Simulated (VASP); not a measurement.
# IrSI in VASP: single point with PBE

Aim: the single point of IrSI with PBE.

Everything below comes from runs of VASP 6.6.1. Logs are shortened: lines on timing, memory, paths and dates and some standing lists are left out, and cuts for length are marked.

## 1. The cell of the first run

The cell holds a slab with vacuum, 3 atoms: a = 3.640 Å, b = 3.640 Å, c = 29.319 Å, α = 90.00°, β = 90.00°, γ = 120.00°.

## 2. Single point, PBE

Contents of INCAR:

```
SYSTEM = IrSI
ALGO     = Normal         ! electronic algorithm
DIPOL    = 0.5 0.5 0.322
EDIFF    = 1E-6           ! SCF threshold, eV
ENCUT    = 520            ! plane-wave cutoff, eV
GGA      = PE             ! functional
IDIPOL   = 3            
ISIF     = 2              ! what is computed and relaxed
ISMEAR   = -1             ! smearing method
LASPH    = .True.         ! aspherical terms in the spheres
LCHARG   = .True.         ! write CHGCAR
LDIPOL   = .True.       
LELF     = .True.         ! ELF
LREAL    = .False.        ! projectors in reciprocal space
LVACPOTAV= .True.       
LVHAR    = .True.       
LWAVE    = .False.        ! write WAVECAR
NBANDS   = 18             ! bands
NELM     = 100            ! most SCF steps
PREC     = Accurate       ! precision mode
SIGMA    = 0.05           ! smearing width, eV
```

Contents of KPOINTS:

```
k-points
0
Gamma
  8 8 1
  0 0 0
```

Contents of POSCAR:

```
IrSI
1.0
    3.6402390401      0.0010432255      0.0000000000
   -1.8210718191      3.1519896553      0.0000000000
    0.0000000000      0.0000000000     29.3188043746
Ir I S
1 1 1
Direct
    0.0008250850     -0.0008250850      0.3292233092
    0.3341379831      0.6658620169      0.2679684679
    0.6675009019      0.3324990981      0.3676893823
```

Potentials or basis: VASP PAW PBE potentials, release 64 (Ir, I, S).

Command:

```console
$ cat potpaw_PBE.64/Ir/POTCAR potpaw_PBE.64/I/POTCAR potpaw_PBE.64/S/POTCAR > POTCAR
$ mpirun -np 1 vasp_std > vasp.out
```

OUTCAR:

```text
SYSTEM = IrSI
   EDIFF = 1E-6
   ENCUT = 520
   GGA = PE
   ISIF = 2
   ISMEAR = -1
   LASPH = .True.
   LREAL = .False.
   NELM = 100
   PREC = Accurate

 ion  position               nearest neighbor table
   1  0.001  0.999  0.329-   3 2.39   3 2.39   3 2.39   2 2.76   2 2.76   2 2.76
   2  0.334  0.666  0.268-   1 2.76   1 2.76   1 2.76
   3  0.668  0.332  0.368-   1 2.39   1 2.39   1 2.39

  LATTYP: Found a hexagonal cell.
 ALAT       =     3.6401903419
 C/A-ratio  =     8.0541954186

  Lattice vectors:

 A1 = (   1.8191672210,   3.1530328808,   0.0000000000)
 A2 = (  -3.6402390401,  -0.0010432255,   0.0000000000)
 A3 = (   0.0000000000,   0.0000000000,  29.3188043746)

Analysis of symmetry for initial positions (statically):
=====================================================================
 Subroutine PRICEL returns:
 Original cell was already a primitive cell.

 Routine SETGRP: Setting up the symmetry group for a
 hexagonal supercell.

 Subroutine GETGRP returns: Found  2 space group operations
 (whereof  2 operations were pure point group operations)
 out of a pool of 24 trial point group operations.

The static configuration has the point symmetry C_1h.

Analysis of symmetry for dynamics (positions and initial velocities):
=====================================================================
 Subroutine PRICEL returns:
 Original cell was already a primitive cell.

 Routine SETGRP: Setting up the symmetry group for a
 hexagonal supercell.

 Subroutine GETGRP returns: Found  2 space group operations
 (whereof  2 operations were pure point group operations)
 out of a pool of 24 trial point group operations.

The dynamic configuration has the point symmetry C_1h.

 Subroutine INISYM returns: Found  2 space group operations
 (whereof  2 operations are pure point group operations),
 and found     1 'primitive' translations

----------------------------------------------------------------------------------------

                                     Primitive cell

  volume of cell :     336.4595

  direct lattice vectors                    reciprocal lattice vectors
     3.640239040  0.001043226  0.000000000     0.274661758  0.158686684  0.000000000
    -1.821071819  3.151989655  0.000000000    -0.000090906  0.317207403  0.000000000
     0.000000000  0.000000000 29.318804375     0.000000000  0.000000000  0.034107803

  length of vectors
     3.640239190  3.640239190 29.318804375     0.317207416  0.317207416  0.034107803

  position of ions in fractional coordinates (direct lattice)
     0.000825085  0.999174915  0.329223309
     0.334137983  0.665862017  0.267968468
     0.667500902  0.332499098  0.367689382

  ion indices of the primitive-cell ions
   primitive index   ion index
                 1           1
                 2           2
                 3           3

----------------------------------------------------------------------------------------

 KPOINTS: k-points

Automatic generation of k-mesh.
 Grid dimensions read from file:
 generate k-points for:    8    8    1

 Generating k-lattice:

  Cartesian coordinates                     Fractional coordinates (reciprocal lattice)
     0.034332720  0.019835836  0.000000000     0.125000000  0.000000000  0.000000000
    -0.000011363  0.039650925  0.000000000     0.000000000  0.125000000  0.000000000
     0.000000000  0.000000000  0.034107803     0.000000000  0.000000000  1.000000000

  Length of vectors
     0.039650927  0.039650927  0.034107803

  Shift w.r.t. Gamma in fractional coordinates (k-lattice)
     0.000000000  0.000000000  0.000000000

 Subroutine IBZKPT returns following result:
 ===========================================

 Found     21 irreducible k-points:

 Following reciprocal coordinates:
            Coordinates               Weight
  0.000000  0.000000  0.000000      1.000000
  0.125000  0.000000  0.000000      4.000000
  0.250000  0.000000  0.000000      4.000000
  0.375000  0.000000  0.000000      4.000000
  0.500000  0.000000  0.000000      2.000000
  0.125000  0.125000  0.000000      2.000000
[... 13 lines left out ...]
 -0.375000  0.375000  0.000000      2.000000
  0.500000  0.500000  0.000000      1.000000
   k-points           NKPTS =     21   k-points in BZ     NKDIM =     21   number of bands    NBANDS=     18
   number of dos      NEDOS =    301   number of ions     NIONS =      3
   total plane-waves  NPLWV = 175616
   dimension x,y,z NGX =    28 NGY =   28 NGZ =  224
   dimension x,y,z NGXF=    56 NGYF=   56 NGZF=  448
   ions per type =               1   1   1
   NGX,Y,Z   is equivalent  to a cutoff of  12.79, 12.79, 12.70 a.u.
   NGXF,Y,Z  is equivalent  to a cutoff of  25.57, 25.57, 25.40 a.u.
 SYSTEM =  IrSI
   PREC   = accura    normal or accurate (medium, high low for compatibility)
   ISTART =      0    job   : 0-new  1-cont  2-samecut
   ICHARG =      2    charge: 1-file 2-atom 10-const
   ISPIN  =      1    spin polarized calculation?
   LNONCOLLINEAR =      F non collinear calculations
   LSORBIT =      F    spin-orbit coupling
   LASPH  =      T    aspherical Exc in radial PAW
   ENCUT  =  520.0 eV  38.22 Ry    6.18 a.u.   6.77  6.77 54.51*2*pi/ulx,y,z
   NELM   =    100;   NELMIN=  2; NELMDL= -5     # of ELM steps
   EDIFF  = 0.1E-05   stopping-criterion for ELM
   LREAL  =      F    real-space projection
   EDIFFG = 0.1E-04   stopping-criterion for IOM
   NSW    =      0    number of steps for IOM
   IBRION =     -1    ionic relax: 0-MD 1-quasi-New 2-CG
   NFREE  =      0    steps in history (QN), initial steepest desc. (CG)
   ISIF   =      2    stress and relaxation
   ISYM   =      2    0-nonsym 1-usesym 2-fastsym
   POTIM  = 0.5000    time-step for ionic-motion
   TEBEG  =    0.0;   TEEND  =   0.0 temperature during run
   PSTRESS=    0.0 pullay stress
   NELECT =      22.0000    total number of electrons
   NUPDOWN=      -1.0000    fix difference up-down
   EMIN   =  10.00;   EMAX   =-10.00  energy-range for DOS
   EFERMI =   0.00;   METHOD = LEGACY
   ISMEAR =    -1;   SIGMA  =   0.05  broadening in eV -4-tet -1-fermi 0-gaus
   EFERMI_NEDOS =   21; number of points for ismear=-14 and -15
   IALGO  =     38    algorithm
   IMIX   =      4    mixing-type and parameters
     AMIX     =   0.40;   BMIX     =  1.00
     AMIX_MAG =   1.60;   BMIX_MAG =  1.00
  volume/ion in A,a.u.               =     112.15       756.85
  Fermi-wavevector in a.u.,A,eV,Ry     =   0.659535  1.246341  5.918357  0.434987
  Thomas-Fermi vector in A             =   1.731701
   LORBIT       =      0    0 simple, 1 ext, 2 COOP (PROOUT), +10 PAW based schemes
   GGA     = PE    functional components
   LHFCALC =     F    Hartree Fock is set to
   AEXX    =    0.0000 exact exchange contribution
   IVDW    =     0    specifies the selected vdW correction
   LEPSILON=     F    determine dielectric tensor
   LRPA    =     F    only Hartree local field effects (RPA)
 non-spin polarized calculation
  energy-cutoff  :      520.00
  volume of cell :      336.46
 maximum number of plane-waves:      9081
   NGX = 13   NGY = 13   NGZ =109

 number of electron      22.0000000 magnetization

 dipolmoment           0.000000      0.000000      0.094853 electrons x Angstroem

 Free energy of the ion-electron system (eV)
  ---------------------------------------------------
  ext. energy  EPLUGINS =         0.00000000
  ---------------------------------------------------
  free energy    TOTEN  =       -14.65996601 eV

  energy without entropy =      -14.65980757  energy(sigma->0) =      -14.65988679

 E-fermi :  -2.2586     XC(G=0):  -2.4755

 val. band max:       -2.6222846769   @ k =  -0.1250   0.1250   0.0000
 cond. band min:      -1.9138827495   @ k =   0.3750   0.2500   0.0000
 fundamental gap:      0.7084019274
 Fermi energy:        -2.2585997278

 k-point     1 :       0.0000    0.0000    0.0000
  band No.  band energies     occupation
      1     -17.4749      2.00000
      2     -15.9578      2.00000
      3      -8.4917      2.00000
      4      -7.7493      2.00000
      5      -7.7491      2.00000
      6      -5.8236      2.00000
[... 10 lines left out ...]
     17       2.4408      0.00000
     18       2.7192      0.00000

 k-point     2 :       0.1250    0.0000    0.0000
  band No.  band energies     occupation
      1     -17.3051      2.00000
      2     -15.9091      2.00000
      3      -8.4907      2.00000
      4      -7.7488      2.00000
      5      -7.6508      2.00000
      6      -5.6791      2.00000
[... 10 lines left out ...]
     17       2.8569      0.00000
     18       3.0637      0.00000

 k-point     3 :       0.2500    0.0000    0.0000
  band No.  band energies     occupation
      1     -16.8480      2.00000
      2     -15.7924      2.00000
      3      -8.5325      2.00000
      4      -7.6370      2.00000
      5      -7.4433      2.00000
      6      -6.9065      2.00000
[... 10 lines left out ...]
     17       3.2151      0.00000
     18       3.5500      0.00000

 k-point     4 :       0.3750    0.0000    0.0000
  band No.  band energies     occupation
      1     -16.2986      2.00000
      2     -15.6706      2.00000
      3      -8.9401      2.00000
      4      -8.1172      2.00000
      5      -7.3331      2.00000
      6      -6.7346      2.00000
[... 10 lines left out ...]
     17       3.8848      0.00000
     18       4.3616      0.00000

 k-point     5 :       0.5000    0.0000    0.0000
  band No.  band energies     occupation
      1     -16.0380      2.00000
      2     -15.6071      2.00000
      3      -9.4597      2.00000
      4      -7.9178      2.00000
      5      -7.3290      2.00000
      6      -6.6626      2.00000
[... 10 lines left out ...]
     17       4.4249      0.00000
     18       4.9516      0.00000

 k-point     6 :       0.1250    0.1250    0.0000
  band No.  band energies     occupation
      1     -16.9903      2.00000
      2     -15.8266      2.00000
      3      -8.4981      2.00000
      4      -7.6614      2.00000
      5      -7.5135      2.00000
      6      -6.4196      2.00000
[... 10 lines left out ...]
     17       3.2673      0.00000
     18       3.4044      0.00000

 k-point     7 :       0.2500    0.1250    0.0000
  band No.  band energies     occupation
      1     -16.4750      2.00000
      2     -15.7082      2.00000
      3      -8.4983      2.00000
      4      -8.0199      2.00000
      5      -7.4971      2.00000
      6      -6.8888      2.00000
[... 10 lines left out ...]
     17       3.5838      0.00000
     18       4.1342      0.00000

 k-point     8 :       0.3750    0.1250    0.0000
  band No.  band energies     occupation
      1     -16.0475      2.00000
      2     -15.6086      2.00000
      3      -9.1710      2.00000
      4      -7.9545      2.00000
      5      -7.4399      2.00000
      6      -6.7611      2.00000
[... 10 lines left out ...]
     17       4.6496      0.00000
     18       4.7970      0.00000
[... 166 lines left out ...]
     17       3.5839      0.00000
     18       4.1342      0.00000

 k-point    17 :      -0.2500    0.2500    0.0000
  band No.  band energies     occupation
      1     -16.8480      2.00000
      2     -15.7925      2.00000
      3      -8.5325      2.00000
      4      -7.6370      2.00000
      5      -7.4431      2.00000
      6      -6.9068      2.00000
[... 10 lines left out ...]
     17       3.2151      0.00000
     18       3.5500      0.00000

 k-point    18 :       0.3750    0.3750    0.0000
  band No.  band energies     occupation
      1     -15.8808      2.00000
      2     -15.5479      2.00000
      3      -8.8731      2.00000
      4      -8.0073      2.00000
      5      -7.6442      2.00000
      6      -7.2452      2.00000
[... 10 lines left out ...]
     17       5.1980      0.00000
     18       5.5023      0.00000

 k-point    19 :       0.5000    0.3750    0.0000
  band No.  band energies     occupation
      1     -16.0475      2.00000
      2     -15.6086      2.00000
      3      -9.1711      2.00000
      4      -7.9544      2.00000
      5      -7.4396      2.00000
      6      -6.7611      2.00000
[... 10 lines left out ...]
     17       4.6497      0.00000
     18       4.7969      0.00000

 k-point    20 :      -0.3750    0.3750    0.0000
  band No.  band energies     occupation
      1     -16.2986      2.00000
      2     -15.6706      2.00000
      3      -8.9401      2.00000
      4      -8.1172      2.00000
      5      -7.3327      2.00000
      6      -6.7346      2.00000
[... 10 lines left out ...]
     17       3.8847      0.00000
     18       4.3615      0.00000

 k-point    21 :       0.5000    0.5000    0.0000
  band No.  band energies     occupation
      1     -16.0380      2.00000
      2     -15.6072      2.00000
      3      -9.4599      2.00000
      4      -7.9176      2.00000
      5      -7.3287      2.00000
      6      -6.6626      2.00000
[... 10 lines left out ...]
     17       4.4249      0.00000
     18       4.9517      0.00000

------------------------ aborting loop because EDIFF is reached ----------------------------------------

  FORCE on cell =-STRESS in cart. coord.  units (eV):
  Direction    XX          YY          ZZ          XY          YZ          ZX
  --------------------------------------------------------------------------------------
  -------------------------------------------------------------------------------------
  Total        0.0201331      0.0198215      0.0146707     -0.0002695      0.0006409     -0.0011109
  in kB        0.0958711      0.0943874      0.0698601     -0.0012832      0.0030521     -0.0052900
  external PRESSURE =       0.0867062 kB  Pullay stress =       0.0000000 kB

 VOLUME and BASIS-vectors are now :
 -----------------------------------------------------------------------------
  energy-cutoff  :      520.00
  volume of cell :      336.46
      direct lattice vectors                 reciprocal lattice vectors
     3.640239040  0.001043226  0.000000000     0.274661758  0.158686684  0.000000000
    -1.821071819  3.151989655  0.000000000    -0.000090906  0.317207403  0.000000000
     0.000000000  0.000000000 29.318804375     0.000000000  0.000000000  0.034107803

 POSITION                                       TOTAL-FORCE (eV/Angst)
 -----------------------------------------------------------------------------------
     -1.81657      3.14939      9.65243         0.000063     -0.000037     -0.029535
      0.00376      2.09914      7.85652         0.000370     -0.000213      0.001457
      1.82436      1.04873     10.78021        -0.000433      0.000250      0.028078
 -----------------------------------------------------------------------------------
    total drift:                               -0.000015      0.000008      0.000070

  FREE ENERGIE OF THE ION-ELECTRON SYSTEM (eV)
  ---------------------------------------------------
  free  energy   TOTEN  =       -14.6599660112 eV

  energy  without entropy=      -14.6598075677  energy(sigma->0) =      -14.65988679

 vacuum level on the upper side and lower side of the slab         3.027         1.531
```

It took 4.4 min on 1 thread of Intel Xeon Platinum 8375C at 2.90GHz (Ice Lake), shared host; peak memory 0.52 GiB.

Results:

```
Free energy            : -14.6600 eV
Largest force          : 0.030 eV/Å
Band gap on the k mesh : 0.71 eV (least direct gap 1.32 eV)
```

Forces on the atoms (eV/Å):
```
Ir   0.000  0.000 -0.030
I    0.000  0.000  0.001
S    0.000  0.000  0.028
```

Caveat: spin-orbit coupling is left out, which moves the levels of the heavy elements.
